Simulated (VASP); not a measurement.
# Mg16HO15 (a cell with a defect) in VASP: settings compared, part 2 of 3

VASP 6.6.1. The steps go on from the part before.

### Step 3. Single point, r2SCAN

The input, POSCAR:

```
Mg16HO15
1.0
   -4.2543812303      4.2543812303      4.2543812303
    4.2543812303     -4.2543812303      4.2543812303
    4.2543812303      4.2543812303     -4.2543812303
Mg O H
16 15 1
Direct
    0.0022926352     -0.0035833829      0.0030153614
    0.0026984959      0.2469305959      0.7520205146
   -0.0034602417      0.4935437480      0.5001510073
   -0.0038782037      0.7436262756      0.2487334277
    0.2475490943     -0.0049314873      0.7515671679
    0.2562054362      0.2411977687      0.5001398888
    0.2483596590      0.4952828366      0.2490722417
    0.2480083795      0.7436377138     -0.0031464145
    0.4993689219     -0.0214976548      0.5000750875
    0.4994064544      0.2412517357      0.2569581168
    0.4994296909      0.4935710212     -0.0027123514
    0.4994429056      0.7463937789      0.7511861826
    0.7508272342     -0.0049373859      0.2482717586
    0.7512831082      0.2469379876      0.0034278596
    0.7426038092      0.4843984140      0.7433398822
    0.7504580221      0.7463894400      0.5001556525
   -0.0018005596     -0.0042663845      0.5001442759
    0.0006925265      0.2469196611      0.2534193316
    0.0006421865      0.4969429359      0.0013676680
   -0.0018533504      0.7456463723      0.7521376098
    0.2427225149     -0.0201460546      0.2434473878
    0.2526830579      0.2469099702      0.0014091493
    0.2474502660      0.4936631356      0.7468260869
    0.2230607531      0.7457954923      0.5001557653
    0.4994163297     -0.0042720585     -0.0010761590
    0.4994071231      0.2365384753      0.7568174399
    0.4994296918      0.7458124840      0.2238128662
    0.7757775054      0.0221282761      0.7765055931
    0.7560892648      0.2365570266      0.5001328286
    0.7461176528      0.4936521362      0.2481809697
    0.7514159320      0.7456679997     -0.0011242958
    0.4993944265      0.6983614976      0.5001224003
```

The input, INCAR.step1:

```
SYSTEM = Mg16HO15
PREC     = Accurate       ! precision mode
ENCUT    = 520            ! plane-wave cutoff, eV
ISMEAR   = -1             ! smearing method
SIGMA    = 0.01           ! smearing width, eV
LREAL    = Auto         
LASPH    = .TRUE.         ! aspherical terms in the spheres
NELM     = 60             ! most SCF steps
NBANDS   = 84             ! bands
NELECT   = 124.0        
GGA      = PE             ! functional
ALGO     = Normal         ! electronic algorithm
EDIFF    = 1E-4           ! SCF threshold, eV
LWAVE    = .TRUE.         ! write WAVECAR
LCHARG   = .FALSE.        ! write CHGCAR
```

The input, INCAR.step2:

```
SYSTEM = Mg16HO15
PREC     = Accurate       ! precision mode
ENCUT    = 520            ! plane-wave cutoff, eV
EDIFF    = 1E-7           ! SCF threshold, eV
ISMEAR   = -1             ! smearing method
SIGMA    = 0.01           ! smearing width, eV
LREAL    = Auto         
LASPH    = .TRUE.         ! aspherical terms in the spheres
NELM     = 60             ! most SCF steps
ALGO     = Normal         ! electronic algorithm
ISIF     = 2              ! what is computed and relaxed
LWAVE    = .FALSE.        ! write WAVECAR
LCHARG   = .FALSE.        ! write CHGCAR
METAGGA  = R2SCAN         ! meta-GGA
LMIXTAU  = .TRUE.       
NBANDS   = 84             ! bands
NELECT   = 124.0        
ISTART   = 1
```

The input, KPOINTS:

```
Automatic mesh
0
Gamma
  1 1 1
  0.25 0.25 0.25
```

Potentials or basis: VASP PAW PBE potentials, release 64 (Mg, O, H).

Started as:

```console
cat potpaw_PBE.64/Mg/POTCAR potpaw_PBE.64/O/POTCAR potpaw_PBE.64/H/POTCAR > POTCAR
cp INCAR.step1 INCAR
mpirun -np 1 vasp_std > vasp.out
cp INCAR.step2 INCAR
mpirun -np 1 vasp_std > vasp.out
```

OUTCAR:

```text
SYSTEM = Mg16HO15
   PREC = Accurate
   ENCUT = 520
   EDIFF = 1E-7
   ISMEAR = -1
   LREAL = Auto
   LASPH = .TRUE.
   NELM = 60
   ISIF = 2
   METAGGA = R2SCAN
   NELECT = 124.0
   ISTART = 1

 ion  position               nearest neighbor table
   1  0.002  0.996  0.003-  28 2.04  31 2.12  20 2.12  21 2.12  22 2.14  18 2.14   5 2.99  13 2.99
                            10 2.99   6 2.99   8 3.00   4 3.00   7 3.00   2 3.02  14 3.02  12 3.03
   2  0.003  0.247  0.752-  28 2.03  29 2.08  23 2.11  17 2.12  22 2.12  19 2.13   8 2.99   5 2.99
                            11 2.99   7 2.99  15 2.99   3 3.00  16 3.01   1 3.02  14 3.03   9 3.03
   3  0.997  0.494  0.500-  24 2.04  23 2.12  18 2.12  29 2.12  20 2.14  30 2.14   8 2.99  14 2.99
[... 355 lines left out ...]
  in kB       25.4775709     25.5027506     25.5141831     -5.1834183     -5.1987760      5.1921845
  external PRESSURE =      25.4981682 kB  Pullay stress =       0.0000000 kB

 VOLUME and BASIS-vectors are now :
 -----------------------------------------------------------------------------
  energy-cutoff  :      520.00
  volume of cell :      308.01
      direct lattice vectors                 reciprocal lattice vectors
    -4.254381230  4.254381230  4.254381230     0.000000000  0.117525904  0.117525904
     4.254381230 -4.254381230  4.254381230     0.117525904  0.000000000  0.117525904
     4.254381230  4.254381230 -4.254381230     0.117525904  0.117525904  0.000000000

 POSITION                                       TOTAL-FORCE (eV/Angst)
 -----------------------------------------------------------------------------------
      4.24221     -4.21655      4.23606        -0.001044     -0.029452     -0.000748
      4.23844      2.16033     -2.13736         0.003259     -0.008903     -0.031598
     -0.01210      4.26777      4.21155        -0.001141      0.000997      0.029586
     -0.01601      2.13242      6.34334         0.005138      0.031399      0.007369
      6.37769      0.01722      2.08912        -0.032881     -0.004433      0.005864
      2.06394      2.19163     -0.01164        -0.006553      0.007254     -0.111252
[... 24 lines left out ...]
      4.22514      4.27405      2.11957         0.015921      0.019346     -0.006018
      2.97419      1.28123      2.96800         0.033531     -0.033482      0.032818
 -----------------------------------------------------------------------------------
    total drift:                               -0.019824      0.017088     -0.001405

  FREE ENERGIE OF THE ION-ELECTRON SYSTEM (eV)
  ---------------------------------------------------
  free  energy   TOTEN  =      -239.5881452485 eV

  energy  without entropy=     -239.5881452485  energy(sigma->0) =     -239.58814525
```

Run time: 2.8 min. Hardware: 1 thread of Intel Xeon 6975P-C (Granite Rapids), shared host; peak memory 0.47 GiB.

What came out:

- Free energy: -239.5881 eV
- Largest force: 0.116 eV/Å

Forces on the atoms (eV/Å):
```
Mg  -0.001 -0.029 -0.001
Mg   0.003 -0.009 -0.032
Mg  -0.001  0.001  0.030
Mg   0.005  0.031  0.007
Mg  -0.033 -0.004  0.006
Mg  -0.007  0.007 -0.111
Mg   0.034 -0.019  0.033
Mg   0.008  0.031  0.008
Mg  -0.023  0.027 -0.026
Mg  -0.115  0.009 -0.008
Mg   0.029  0.000  0.000
Mg   0.021 -0.033  0.032
Mg   0.009 -0.005 -0.031
Mg  -0.033 -0.007  0.005
Mg  -0.007  0.112 -0.007
Mg   0.032 -0.032  0.021
O   -0.001  0.001 -0.002
O   -0.005 -0.018 -0.017
O   -0.002  0.001 -0.002
O   -0.005  0.018  0.016
O   -0.014 -0.018 -0.016
O   -0.018 -0.018 -0.003
O    0.021  0.009 -0.022
O    0.051 -0.052 -0.030
O   -0.001  0.002 -0.001
O    0.019  0.014 -0.016
O   -0.031 -0.054  0.051
O    0.052  0.027  0.052
O   -0.016  0.019  0.018
O   -0.020  0.004  0.019
O    0.016  0.019 -0.006
H    0.034 -0.033  0.033
```

Caveat: the k points lie up to 1.04 Å⁻¹ apart; the cell carries a net charge on a neutralising background, which shifts energy and pressure; the cell is charged against a uniform background, so pressure and absolute levels hang on convention; the PAW data sets were made with another functional, which shifts forces and pressure a little.

### Step 4. Single point, PBE, collinear spin

The input, INCAR:

```
SYSTEM = Mg16HO15
  PREC = Accurate
  ENCUT = 520
  EDIFF = 1E-6
  ISMEAR = 0
  SIGMA = 0.01
  LREAL = Auto
  LASPH = .True.
  NELM = 150
  ALGO = Normal
  ISIF = 2
  LWAVE = .False.
  LCHARG = .True.
  ISPIN = 2
  MAGMOM = 0 0 0 0 0 0.03 0.03 0 0 0 0 0.03 0 0 0 0 0.01 0.04 0.01 0.01 0 0 0.04 0.04 0.01 0 0.01 0.01 0.01 0.01 0.01 0.08
  LORBIT = 11
  NUPDOWN = 1.0
  GGA = PE
  LELF = .True.
  LVHAR = .True.
  NBANDS = 88
```

KPOINTS is that of step 3.

The input, POSCAR:

```
Mg16HO15
1.0
   -4.2543812300      4.2543812300      4.2543812300
    4.2543812300     -4.2543812300      4.2543812300
    4.2543812300      4.2543812300     -4.2543812300
Mg O H
16 15 1
Direct
   -0.0024800243      0.0008301317     -0.0002046475
   -0.0025496340      0.2496376690      0.7508331386
   -0.0020493252      0.5005422703      0.4994674572
   -0.0025739497      0.7519355920      0.2486872108
    0.2482686819      0.0027632959      0.7503228250
    0.2393653836      0.2500382174      0.4995286856
    0.2392680275      0.5005480312      0.2489299232
    0.2482360326      0.7513586818      0.0016905504
    0.4972627837      0.0002926356      0.4994928840
    0.5035045980      0.2459803966      0.2449536426
    0.4972185880      0.5005011938     -0.0008272870
    0.4897904213      0.7511719239      0.7501148495
    0.7461202450     -0.0017121008      0.2481940624
    0.7461458431      0.2492408106     -0.0027089122
    0.7579244810      0.5005700463      0.7539586740
    0.7577615551      0.7549080315      0.4994680157
   -0.0024164358      0.0015097339      0.4994809382
   -0.0156270327      0.2419276600      0.2408635871
   -0.0024006334      0.5005751859      0.0004835387
    0.0059259832      0.7568697943      0.7558149337
    0.2505580856      0.0056041274      0.2517030021
    0.2505533966      0.2527702259      0.0045184932
    0.2429354529      0.5006192138      0.7582584989
    0.2428836244      0.7592799907      0.4995543828
    0.4966177937     -0.0004208729     -0.0014459501
    0.4982872403      0.2533600472      0.7472192841
    0.4983459698      0.7483132578      0.2523861137
    0.7455416527     -0.0044619993      0.7467483876
    0.7497273033      0.2441118490      0.4994938695
    0.7497272402      0.5005051808      0.2430731742
    0.7455160779      0.7477631591     -0.0055126892
    0.5803705579      0.5001455747      0.4993141943
```

Potentials or basis: VASP PAW PBE potentials, release 64 (Mg, O, H).

Started as:

```console
cat potpaw_PBE.64/Mg/POTCAR potpaw_PBE.64/O/POTCAR potpaw_PBE.64/H/POTCAR > POTCAR
mpirun -np 1 vasp_std > vasp.out
```

OUTCAR:

```text
SYSTEM = Mg16HO15
   PREC = Accurate
   ENCUT = 520
   EDIFF = 1E-6
   ISMEAR = 0
   LREAL = Auto
   LASPH = .True.
   NELM = 150
   ISIF = 2
   ISPIN = 2
   LORBIT = 11
   NUPDOWN = 1.0
   GGA = PE

 ion  position               nearest neighbor table
   1  0.998  0.001  1.000-  18 2.11  20 2.11  28 2.13  31 2.13  21 2.13  22 2.13   2 2.99   4 2.99
                            14 3.01  13 3.01   7 3.01   6 3.01   8 3.01   5 3.01  15 3.01  16 3.01
   2  0.997  0.250  0.751-  23 2.08  29 2.10  17 2.13  19 2.13  28 2.14  22 2.14  15 2.95   6 2.97
                            16 2.98   5 2.99   1 2.99  14 2.99   7 3.00  11 3.01   9 3.01   8 3.02
   3  0.998  0.501  0.499-  24 2.14  18 2.14  23 2.14  30 2.15  29 2.15  20 2.15  12 2.96   7 2.96
                             6 2.96  10 2.98  15 2.98  16 2.98   4 3.02  14 3.02   5 3.02   8 3.02
   4  0.997  0.752  0.249-  24 2.08  30 2.10  19 2.13  17 2.13  31 2.14  21 2.14  16 2.95   7 2.97
                            15 2.98  13 2.99   1 2.99   8 3.00   6 3.00   9 3.01  11 3.01   5 3.02
[... 493 lines left out ...]
 -----------------------------------------------------------------------------------
    total drift:                               -0.006432      0.004135     -0.000676

  FREE ENERGIE OF THE ION-ELECTRON SYSTEM (eV)
  ---------------------------------------------------
  free  energy   TOTEN  =      -181.1087381624 eV

  energy  without entropy=     -181.1087381624  energy(sigma->0) =     -181.10873816

 total charge

# of ion       s       p       d       tot
------------------------------------------
    1        0.145   0.171   0.075   0.391
    2        0.147   0.174   0.077   0.397
    3        0.143   0.163   0.070   0.377
    4        0.147   0.174   0.077   0.397
    5        0.147   0.173   0.077   0.397
    6        0.159   0.164   0.065   0.388
[... 24 lines left out ...]
   31        1.542   3.536   0.000   5.078
   32        0.589   0.008   0.000   0.597
--------------------------------------------------
tot         26.132  55.877   1.171  83.180

 magnetization (x)

# of ion       s       p       d       tot
------------------------------------------
    1        0.000   0.001   0.000   0.001
    2        0.001   0.001   0.000   0.002
    3        0.001   0.000   0.000   0.002
    4        0.001   0.001   0.000   0.002
    5        0.001   0.001   0.000   0.002
    6        0.023   0.016   0.004   0.044
[... 24 lines left out ...]
   31        0.001   0.003   0.000   0.004
   32        0.031   0.005   0.000   0.036
--------------------------------------------------
tot          0.157   0.211   0.020   0.388
```

OSZICAR:

```text
N       E                     dE             d eps       ncg     rms          rms(c)
DAV:   1     0.664836114250E+03    0.66484E+03   -0.59279E+04   352   0.126E+03
DAV:   2    -0.150785530007E+03   -0.81562E+03   -0.79334E+03   424   0.281E+02
DAV:   3    -0.204701467978E+03   -0.53916E+02   -0.53550E+02   432   0.744E+01
DAV:   4    -0.205203937942E+03   -0.50247E+00   -0.50095E+00   400   0.784E+00
DAV:   5    -0.205207953627E+03   -0.40157E-02   -0.40111E-02   432   0.665E-01    0.284E+01
DAV:   6    -0.181441785944E+03    0.23766E+02   -0.95393E+01   400   0.320E+01    0.902E+00
DAV:   7    -0.181270943875E+03    0.17084E+00   -0.19634E+00   400   0.511E+00    0.561E+00
DAV:   8    -0.181126041129E+03    0.14490E+00   -0.82360E-01   408   0.426E+00    0.136E+00
DAV:   9    -0.181108708455E+03    0.17333E-01   -0.96780E-02   392   0.108E+00    0.495E-01
DAV:  10    -0.181108111059E+03    0.59740E-03   -0.26486E-02   432   0.508E-01    0.225E-01
DAV:  11    -0.181108638648E+03   -0.52759E-03   -0.16416E-03   400   0.153E-01    0.688E-02
DAV:  12    -0.181108709422E+03   -0.70774E-04   -0.28036E-04   416   0.638E-02    0.302E-02
DAV:  13    -0.181108730561E+03   -0.21138E-04   -0.32250E-05   416   0.250E-02    0.150E-02
DAV:  14    -0.181108738396E+03   -0.78355E-05   -0.14868E-05   408   0.152E-02    0.687E-03
DAV:  15    -0.181108738162E+03    0.23371E-06   -0.19573E-06   336   0.616E-03
   1 F= -.18110874E+03 E0= -.18110874E+03  d E =-.202322E-19  mag=     1.0000
```

stdout:

```text
POSCAR found type information on POSCAR MgO H
 POSCAR found :  3 types and      32 ions
 scaLAPACK will be used
 LDA part: xc-table for (Slater+PW92), standard interpolation
 POSCAR, INCAR and KPOINTS ok, starting setup
 FFT: planning ... GRIDC
 FFT: planning ... GRID_SOFT
 FFT: planning ... GRID
 WAVECAR not read
 entering main loop
```

Run time: 95 s. Hardware: 1 thread of Intel Xeon 6975P-C (Granite Rapids), shared host; peak memory 0.55 GiB.

Results:

| Property | Result |
| --- | --- |
| Free energy | -181.1087 eV |
| Pressure | 2.1 GPa |
| Largest force | 0.018 eV/Å |
| Net moment | 1.00 μB per cell |
| Site moments | Mg +0.00, +0.04, +0.01 (each value once); O +0.01, +0.04, +0.00 (each value once); H +0.04 μB |
| Valence electrons inside the program's atomic spheres | Mg 0.39, 0.40, 0.38 (each value once); O 5.10, 5.09, 5.08 (each value once); H 0.60 |

Forces on the atoms (eV/Å):
```
Mg   0.003  0.001  0.002
Mg   0.004 -0.002  0.003
Mg   0.003 -0.001 -0.004
Mg   0.000  0.003  0.000
Mg  -0.002 -0.002 -0.004
Mg   0.004 -0.005 -0.017
Mg   0.005 -0.015 -0.002
Mg  -0.001  0.000 -0.001
Mg  -0.001  0.002 -0.006
Mg  -0.006 -0.002 -0.002
Mg   0.001 -0.003  0.003
Mg   0.015 -0.003 -0.003
Mg   0.001 -0.005  0.006
Mg   0.000  0.003 -0.004
Mg  -0.001  0.009 -0.002
Mg   0.000  0.002  0.011
O    0.000  0.001 -0.004
O   -0.007  0.004  0.001
O   -0.003 -0.002  0.003
O   -0.003  0.001 -0.001
O    0.000  0.003 -0.001
O    0.001  0.002  0.001
O   -0.009  0.007  0.002
O   -0.006  0.003  0.011
O    0.001  0.001  0.004
O   -0.003  0.002  0.002
O   -0.005 -0.003  0.000
O    0.000  0.000 -0.001
O    0.002 -0.001  0.001
O    0.008  0.002 -0.006
O   -0.001  0.000  0.002
H    0.001 -0.002  0.003
```

Stress tensor (GPa, compression positive):
```
 2.07 -1.30 -1.29
-1.30  2.06  1.28
-1.29  1.28  2.04
```

Caveat: the k points lie up to 1.04 Å⁻¹ apart; the total moment is fixed, so each spin has its own Fermi level.

(Part 2 of 3 ends here.)
